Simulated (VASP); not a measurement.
**BaZnBO3F: NMR shieldings**

Wanted: the shieldings and field gradients at the nuclei of BaZnBO3F. The cell has space group P-6. The start is a cell from a database of measured crystal structures.

Method: LDA; plane waves and PAW (Ba_sv_GW, Zn, F, O, B), in the first sound run; inputs show where later runs differ, in VASP 6.6.1.

This is a report of a sequence of runs, with most program output left out.

**1. Set-up**

Symmetry: P-6, No. 174, hexagonal system. Conventional cell: a = 5.066 Å, b = 5.066 Å, c = 4.280 Å, α = 90.00°, β = 90.00°, γ = 120.00°. Ba has 6 O at 2.80 Å and 3 F at 2.92 Å nearest. Zn has 3 O at 1.94 Å and 2 F at 2.14 Å nearest. Nearest to F lie 2 Zn at 2.14 Å and 3 Ba at 2.92 Å. Nearest to O lie 1 B at 1.37 Å and 1 Zn at 1.94 Å and 2 Ba at 2.80 Å. Nearest to B lie 3 O at 1.37 Å. Farther neighbours and most contacts between anions are not listed.

**2. Ground state**

A ground-state run shows first whether the cell has a gap, which the next steps need; its size sets how fine their mesh has to be.

The input, INCAR:

```
SYSTEM = BaZnBO3F
PREC = Accurate
ENCUT = 520
EDIFF = 1E-07
NELM = 100
ISMEAR = 0
SIGMA = 0.01
LREAL = .FALSE.
ALGO = Normal
GGA = CA
NBANDS = 32
LORBIT = 11
LWAVE = .FALSE.
LCHARG = .FALSE.
KPAR = 4
```

The input, POSCAR:

```
BaZnBO3F
1.0
    5.0657900000      0.0000000000      0.0000000000
   -2.5328950000      4.3871028302      0.0000000000
    0.0000000000      0.0000000000      4.2799900000
Ba Zn F O B
1 1 1 3 1
Direct
    0.0000000000      0.0000000000      0.0000000000
    0.3333333333      0.6666666667      0.5000000000
    0.3333333333      0.6666666667      0.0000000000
    0.3862000000      0.3130000000      0.5000000000
    0.9268000000      0.6138000000      0.5000000000
    0.6870000000      0.0732000000      0.5000000000
    0.6666666667      0.3333333333      0.5000000000
```

The input, KPOINTS:

```
Automatic mesh
0
Gamma
5 5 5
0 0 0
```

PAW data sets: Ba_sv_GW, Zn, F, O and B (PBE family, release 64).

Run with:

```sh
mpirun -np 4 vasp_std
```

Elapsed: 31 s, on 4 MPI ranks of AMD EPYC 7R43, shared host; peak memory 0.79 GiB; 2 min of CPU time.

The gap is read on the k-mesh alone, so it is an upper bound where the band edges lie off the mesh. The PAW data sets were made with PBE, though LDA sets exist; this is a small mismatch.

A gap read on the k-mesh alone can miss the band edges.

Numbers from this step:

```
free energy (TOTEN)            : -50.9515 eV
Fermi energy                   : 1.749 eV
pressure                       : -3.699 GPa
gap on the k-mesh              : 3.628 eV
least direct gap on the k-mesh : 4.158 eV
```

The cell has a gap of 3.63 eV on this mesh and a pressure of -3.7 GPa, which holds the misfit of the given cell and coordinates with this functional, and any error of cutoff, mesh and data sets. Spin-orbit coupling is left out, which can shift or reorder these edges. Forces of up to 0.39 eV/Å remain in these settings, with PBE data sets under LDA.

**3. Shielding tensors**

This step: chemical shifts by linear response (GIPAW), LDA; plane waves and PAW (Ba_sv_GW, Zn, F, O, B) (VASP 6.6.1).

LCHIMAG computes the induced currents by linear response. It needs tightly converged orbitals and a cutoff well above the default; LEFG adds the field gradients at no cost.

The input, INCAR:

```
SYSTEM = BaZnBO3F
PREC = Accurate
ENCUT = 560
EDIFF = 1E-09
NELM = 100
ISMEAR = 0
SIGMA = 0.01
LREAL = .FALSE.
ALGO = Normal
GGA = CA
NBANDS = 32
LWAVE = .FALSE.
LCHARG = .FALSE.
KPAR = 4
LCHIMAG = .TRUE.
LEFG = .TRUE.
DQ = 0.001
ICHIBARE = 1
LNMR_SYM_RED = .TRUE.
```

POSCAR is that of step 2.

KPOINTS is that of step 2.

The projector-augmented-wave data sets are Ba_sv_GW, Zn, F, O and B (LDA family, release 64).

Run with:

```sh
mpirun -np 4 vasp_std
```

Elapsed: 28 min, on 4 MPI ranks; peak memory 3.9 GiB; 1.9 h of CPU time.

The atoms bear forces, and field gradients depend strongly on their positions. Spin-orbit coupling is left out, which changes shieldings on and beside heavy atoms by much.

Numbers from this step:

- free energy (TOTEN): -52.4439 eV
- Fermi energy: 1.786 eV
- pressure: -3.926 GPa
- gap on the k-mesh: 3.627 eV
- least direct gap on the k-mesh: 4.161 eV

Valence and core; the G = 0 term is that of a spherical sample. NMR shielding, by row:

| atom | isotropic shielding (ppm) | span (ppm) | skew | isotropic shielding without the G = 0 term (ppm) |
| --- | --- | --- | --- | --- |
| Ba1 | 5109 | 181.5 | 1 | 5098 |
| Zn2 | 1496 | 386.6 | -1 | 1485 |
| F3 | 199.9 | 27.11 | -0.9997 | 188.9 |
| O4 | 113.8 | 197 | 0.0678 | 102.8 |
| O5 | 113.8 | 197 | 0.0679 | 102.8 |
| O6 | 113.8 | 197 | 0.0678 | 102.8 |
| B7 | 73.26 | 0.2564 | -0.9733 | 62.28 |

Ordered as |Vzz| ≥ |Vxx| ≥ |Vyy|, the program's way. Electric field gradients, by row:

| atom | Vxx (V/Å²) | Vyy (V/Å²) | Vzz (V/Å²) | asymmetry |
| --- | --- | --- | --- | --- |
| Ba1 | 76.28 | 76.28 | -152.6 | 0 |
| Zn2 | -36.38 | -36.37 | 72.74 | 0 |
| F3 | -24.74 | -24.73 | 49.47 | 0 |
| O4 | -42.33 | -11.13 | 53.46 | 0.584 |
| O5 | -42.33 | -11.13 | 53.46 | 0.584 |
| O6 | -42.33 | -11.13 | 53.46 | 0.584 |
| B7 | -15.63 | -15.62 | 31.25 | 0 |

**4. Other data sets, PAW release PBE 64, pseudo set GW light**

This step: chemical shifts by linear response (GIPAW), LDA; plane waves and PAW (Ba_sv_GW, Zn_GW, F_GW, O_GW, B_GW) (VASP 6.6.1).

Other PAW data sets are tried: Ba_sv_GW, Zn_GW, F_GW, O_GW and B_GW of the family PBE 64, at ENCUT = 690 eV. Names, family and cutoff change together where the inputs show it, so the difference holds all of them.

INCAR: that of step 3 with these lines changed.

```diff
@@ -2,3 +2,3 @@
 PREC = Accurate
-ENCUT = 560
+ENCUT = 690
 EDIFF = 1E-09
```

POSCAR is that of step 3.

KPOINTS is that of step 3.

Potentials, in the order of the species: Ba_sv_GW, Zn_GW, F_GW, O_GW and B_GW (PBE family, release 64).

Run with:

```sh
mpirun -np 4 vasp_std
```

The job ended after 71 min (4 MPI ranks).

The run was cut off at its time limit.

More ranks or a longer limit would be the way on.

**5. Outcome**

```json
{"Ba, isotropic shielding": "5108.8 ppm", "Zn, isotropic shielding": "1496.3 ppm", "F, isotropic shielding": "199.9 ppm", "O, isotropic shielding": "113.8 ppm", "B, isotropic shielding": "73.3 ppm"}
```

**Reading.** At LDA the isotropic shieldings are Ba 5108.8 ppm; Zn 1496.3 ppm; F 199.9 ppm; O 113.8 ppm; B 73.3 ppm. The widest tensor is that of Zn2, with a span (largest less smallest principal value) of 387 ppm. The largest field gradient is Vzz = -153 V/Å² at Ba1. Shifts were not obtained, since a shift is the shielding of a reference compound, computed alike, less these values. The G = 0 term is the part set by the sample's shape, taken here for a sphere. Spin-orbit effects on the shifts of and near heavy atoms are left out. No finer mesh was run, so convergence in it isn't shown. VASP's guide advises NLSPLINE for shieldings, which this input doesn't set; the effect wasn't tested. The run «other data sets» ended without a result (time limit). The cell has space group P-6. The given cell is kept, although it stands at -3.9 GPa at LDA and ENCUT = 560 eV, which holds the mismatch of the given cell with this functional, any error of the entry itself and any basis-set error. The atoms weren't relaxed and carry forces of up to 0.34 eV/Å at LDA in the first shielding run, so the numbers belong to the given coordinates, and a relaxation would change them.

[Lines on the potential files, build, host, timing and source positions are cut from VASP's logs without a mark.]

[Logs are printed without paths, hosts, clocks, repeated set-up lines and the standing remarks that a program may print on its own settings, such as how far it seeks lower states.]

[Hosts, paths, dates, database ids (printed as entryN), source tags and the programs' standing remarks are cut or masked in the printed files.]
